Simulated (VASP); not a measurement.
# CaC2 (Immm) in VASP: a series of runs, part 2 of 2

VASP 6.6.1. Earlier steps stand in the parts before.

## 4. Single point, r2SCAN

This run uses another cell than the first one, of 16.35 Å³/atom.

File POSCAR:

```
CaC2
1.0
   -1.8891286608      2.4354865797      2.6649186790
    1.8891286608     -2.4354865797      2.6649186790
    1.8891286608      2.4354865797     -2.6649186790
Ca C
1 2
Direct
    0.0000000000      0.0000000000      0.0000000000
    0.3718310121      0.5000000000      0.8718310121
    0.6281689879      0.5000000000      0.1281689879
```

File INCAR.step1:

```
PREC = Accurate
ENCUT = 520
ISMEAR = 0
SIGMA = 0.05
LREAL = False
LASPH = True
NELM = 100
NBANDS = 16
GGA = PE
ALGO = Normal
EDIFF = 1E-4
LWAVE = True
LCHARG = False
```

File INCAR.step2:

```
PREC = Accurate
ENCUT = 520
EDIFF = 1E-6
ISMEAR = 0
SIGMA = 0.05
LREAL = False
LASPH = True
NELM = 100
ALGO = Normal
ISIF = 2
LWAVE = False
LCHARG = False
METAGGA = R2SCAN
LMIXTAU = True
NBANDS = 16
ISTART = 1
```

File KPOINTS:

```
Automatic mesh
0
Gamma
  8 8 8
```

Potentials or basis: VASP PAW PBE potentials, release 64 (Ca_sv, C).

Run with:

```
$ cat potpaw_PBE.64/Ca_sv/POTCAR potpaw_PBE.64/C/POTCAR > POTCAR
$ cp INCAR.step1 INCAR
$ mpirun -np 1 vasp_std > vasp.out
$ cp INCAR.step2 INCAR
$ mpirun -np 1 vasp_std > vasp.out
```

OUTCAR:

```text
PREC = Accurate
   ENCUT = 520
   EDIFF = 1E-6
   ISMEAR = 0
   LREAL = False
   LASPH = True
   NELM = 100
   ISIF = 2
   METAGGA = R2SCAN
   ISTART = 1

 ion  position               nearest neighbor table
   1  0.000  0.000  0.000-   2 2.62   3 2.62   2 2.62   3 2.62
   2  0.372  0.500  0.872-   3 1.25   1 2.62   1 2.62
   3  0.628  0.500  0.128-   2 1.25   1 2.62   1 2.62

  LATTYP: Found a body centered orthorhombic cell.
 ALAT       =     3.7782573216
 B/A-ratio  =     1.2892115980
[... 633 lines left out ...]
      4     -19.5535      2.00000
      5     -12.0142      2.00000
      6      -3.0388      2.00000
[... 8 lines left out ...]
     15       9.6261      0.00000
     16      10.3940      0.00000

 [... further k-points ...]
[... 5 lines left out ...]
  --------------------------------------------------------------------------------------
  -------------------------------------------------------------------------------------
  Total        0.0906022      0.3029735      0.0945479      0.0000000      0.0000000      0.0000000
  in kB        2.9597720      9.8974663      3.0886665      0.0000000      0.0000000      0.0000000
  external PRESSURE =       5.3153016 kB  Pullay stress =       0.0000000 kB

 VOLUME and BASIS-vectors are now :
 -----------------------------------------------------------------------------
  energy-cutoff  :      520.00
  volume of cell :       49.04
      direct lattice vectors                 reciprocal lattice vectors
    -1.889128661  2.435486580  2.664918679     0.000000000  0.205297785  0.187622986
     1.889128661 -2.435486580  2.664918679     0.264672285  0.000000000  0.187622986
     1.889128661  2.435486580 -2.664918679     0.264672285  0.205297785  0.000000000

 POSITION                                       TOTAL-FORCE (eV/Angst)
 -----------------------------------------------------------------------------------
      0.00000      0.00000      0.00000         0.000000     -0.000000     -0.000000
      1.88913      1.81118      0.00000         0.000000     -0.167173      0.000000
     -0.00000      0.62431      2.66492        -0.000000      0.167173      0.000000
 -----------------------------------------------------------------------------------
    total drift:                                0.000000      0.000000     -0.000000

  FREE ENERGIE OF THE ION-ELECTRON SYSTEM (eV)
  ---------------------------------------------------
  free  energy   TOTEN  =       -27.3159624586 eV

  energy  without entropy=      -27.3159624586  energy(sigma->0) =      -27.31596246
```

OUTCAR.step1:

```text
PREC = Accurate
   ENCUT = 520
   ISMEAR = 0
   LREAL = False
   LASPH = True
[... 682 lines left out ...]
      0.00000      0.00000      0.00000        -0.000000     -0.000000      0.000000
      1.88913      1.81118      0.00000         0.000000     -0.740658     -0.000000
     -0.00000      0.62431      2.66492        -0.000000      0.740658     -0.000000
 -----------------------------------------------------------------------------------
    total drift:                                0.000000      0.000000     -0.000000

  FREE ENERGIE OF THE ION-ELECTRON SYSTEM (eV)
  ---------------------------------------------------
  free  energy   TOTEN  =       -20.3330773774 eV

  energy  without entropy=      -20.3330773774  energy(sigma->0) =      -20.33307738
```

OSZICAR.step1:

```text
N       E                     dE             d eps       ncg     rms          rms(c)
DAV:   1     0.115687844529E+03    0.11569E+03   -0.88991E+03  3040   0.106E+03
DAV:   2    -0.170374456805E+02   -0.13273E+03   -0.12709E+03  3816   0.265E+02
DAV:   3    -0.228150653489E+02   -0.57776E+01   -0.57547E+01  4048   0.547E+01
DAV:   4    -0.230539496416E+02   -0.23888E+00   -0.23877E+00  4800   0.940E+00
DAV:   5    -0.230559801723E+02   -0.20305E-02   -0.20304E-02  4104   0.882E-01    0.905E+00
DAV:   6    -0.205055737800E+02    0.25504E+01   -0.50244E+00  3560   0.118E+01    0.427E+00
DAV:   7    -0.203254530603E+02    0.18012E+00   -0.14974E+00  4224   0.625E+00    0.182E+00
DAV:   8    -0.203428242140E+02   -0.17371E-01   -0.25854E-01  3824   0.312E+00    0.520E-01
DAV:   9    -0.203320406686E+02    0.10784E-01   -0.63478E-02  3864   0.144E+00    0.155E-01
DAV:  10    -0.203329186488E+02   -0.87798E-03   -0.62328E-03  4232   0.429E-01    0.102E-01
DAV:  11    -0.203330867599E+02   -0.16811E-03   -0.19390E-04  4168   0.956E-02    0.534E-02
DAV:  12    -0.203330773774E+02    0.93825E-05   -0.31305E-04  3792   0.115E-01
   1 F= -.20333077E+02 E0= -.20333077E+02  d E =-.112916E-23
```

It took 2.2 min on 1 thread of Intel Xeon 6975P-C (Granite Rapids), shared host; peak memory 0.21 GiB.

Results:

```yaml
Free_energy: -27.3160 eV
Pressure: 0.5 GPa
Largest_force: 0.167 eV/Å
Band_gap_on_the_k_mesh: 2.77 eV (least direct gap 2.98 eV)
```

Forces in eV/Å, atoms in the order of the input:
```
Ca   0.000  0.000  0.000
C    0.000 -0.167  0.000
C    0.000  0.167  0.000
```

Levels at points of the mesh, in eV from the valence-band top:
```tsv
k point	band 7	band 8	band 9	band 10	band 11	band 12
(0.00, 0.00, 0.00)	-2.20	-0.46	-0.21	2.77	4.10	6.27
(0.50, 0.00, 0.00)	-1.63	-0.92	-0.19	5.28	6.08	6.87
(0.00, 0.50, 0.00)	-2.74	-1.21	-0.78	4.88	6.89	7.33
(0.50, 0.50, 0.00)	-1.40	-1.08	-0.70	3.06	4.41	7.79
(0.50, 0.50, 0.50)	-2.13	-1.05	-0.81	4.96	5.43	7.34
```

Caveat: the PAW data sets were made with another functional, which shifts forces and pressure a little.

## 5. Single point, r2SCAN

This run uses another cell than the first one, of 16.35 Å³/atom.

POSCAR is that of step 4.

File INCAR.step1:

```
PREC = Accurate ; ENCUT = 520
ISMEAR = 0 ; SIGMA = 0.05
LREAL = F ; LASPH = T
NELM = 100 ; NBANDS = 16
GGA = PE ; ALGO = Normal
EDIFF = 1E-4 ; LWAVE = T
LCHARG = F
```

File INCAR.step2:

```
PREC = Accurate ; ENCUT = 520
EDIFF = 1E-6 ; ISMEAR = 0
SIGMA = 0.05 ; LREAL = F
LASPH = T ; NELM = 100
ALGO = Normal ; ISIF = 2
LWAVE = F ; LCHARG = F
METAGGA = R2SCAN ; LMIXTAU = T
NBANDS = 16 ; ISTART = 1
```

File KPOINTS:

```
regular mesh
0
Gamma
  8 8 8
```

Run with:

```
$ cat potpaw_PBE.64/Ca_sv/POTCAR potpaw_PBE.64/C/POTCAR > POTCAR
$ cp INCAR.step1 INCAR
$ mpirun -np 1 vasp_std > vasp.out
$ cp INCAR.step2 INCAR
$ mpirun -np 1 vasp_std > vasp.out
```

It took 2.2 min on 1 thread of Intel Xeon 6975P-C (Granite Rapids), shared host; peak memory 0.21 GiB.

Results (log left out):

```
Free energy            : -27.3160 eV
Pressure               : 0.5 GPa
Largest force          : 0.167 eV/Å
Band gap on the k mesh : 2.77 eV (least direct gap 2.98 eV)
```

Forces in eV/Å, atoms in the order of the input:
```
Ca   0.000  0.000  0.000
C    0.000 -0.167  0.000
C    0.000  0.167  0.000
```

Stress tensor (GPa, compression positive):
```
0.30 0.00 0.00
0.00 0.99 0.00
0.00 0.00 0.31
```

Levels at points of the mesh, in eV from the valence-band top:
```csv
k point,band 7,band 8,band 9,band 10,band 11,band 12
"(0.00, 0.00, 0.00)",-2.20,-0.46,-0.21,2.77,4.10,6.27
"(0.50, 0.00, 0.00)",-1.63,-0.92,-0.19,5.28,6.08,6.87
"(0.00, 0.50, 0.00)",-2.74,-1.21,-0.78,4.88,6.89,7.33
"(0.50, 0.50, 0.00)",-1.40,-1.08,-0.70,3.06,4.41,7.79
"(0.50, 0.50, 0.50)",-2.13,-1.05,-0.81,4.96,5.43,7.34
```

Caveat: the PAW data sets were made with another functional, which shifts forces and pressure a little. A k mesh can miss the band edges.

## 6. The runs side by side

```csv
cell,k mesh,smearing,gap on the mesh (eV),pressure (GPa),largest force (eV/Å)
"a = 4.092 Å, angles 124.8, 106.7, 98.2°, 3 atoms",6 × 6 × 6,gaussian 0.1 eV,2.81,-1.1,0.57
"a = 3.892, b = 5.017, c = 5.280 Å, 6 atoms",6 × 6 × 4,gaussian 0.02 eV,2.85,-2.4,0.17
"a = 4.075 Å, angles 124.8, 106.6, 98.3°, 3 atoms",8 × 8 × 8,gaussian 0.05 eV,2.77,0.5,0.17
```

Alike in all rows: task single point; level r2SCAN; potentials or basis VASP PAW PBE potentials, release 64 (Ca_sv, C); no spin polarisation; cutoff (eV) 520.

Caveats: the PAW data sets were made with another functional, which shifts forces and pressure a little.

Absolute energies hang on the potentials; compare differences alone.
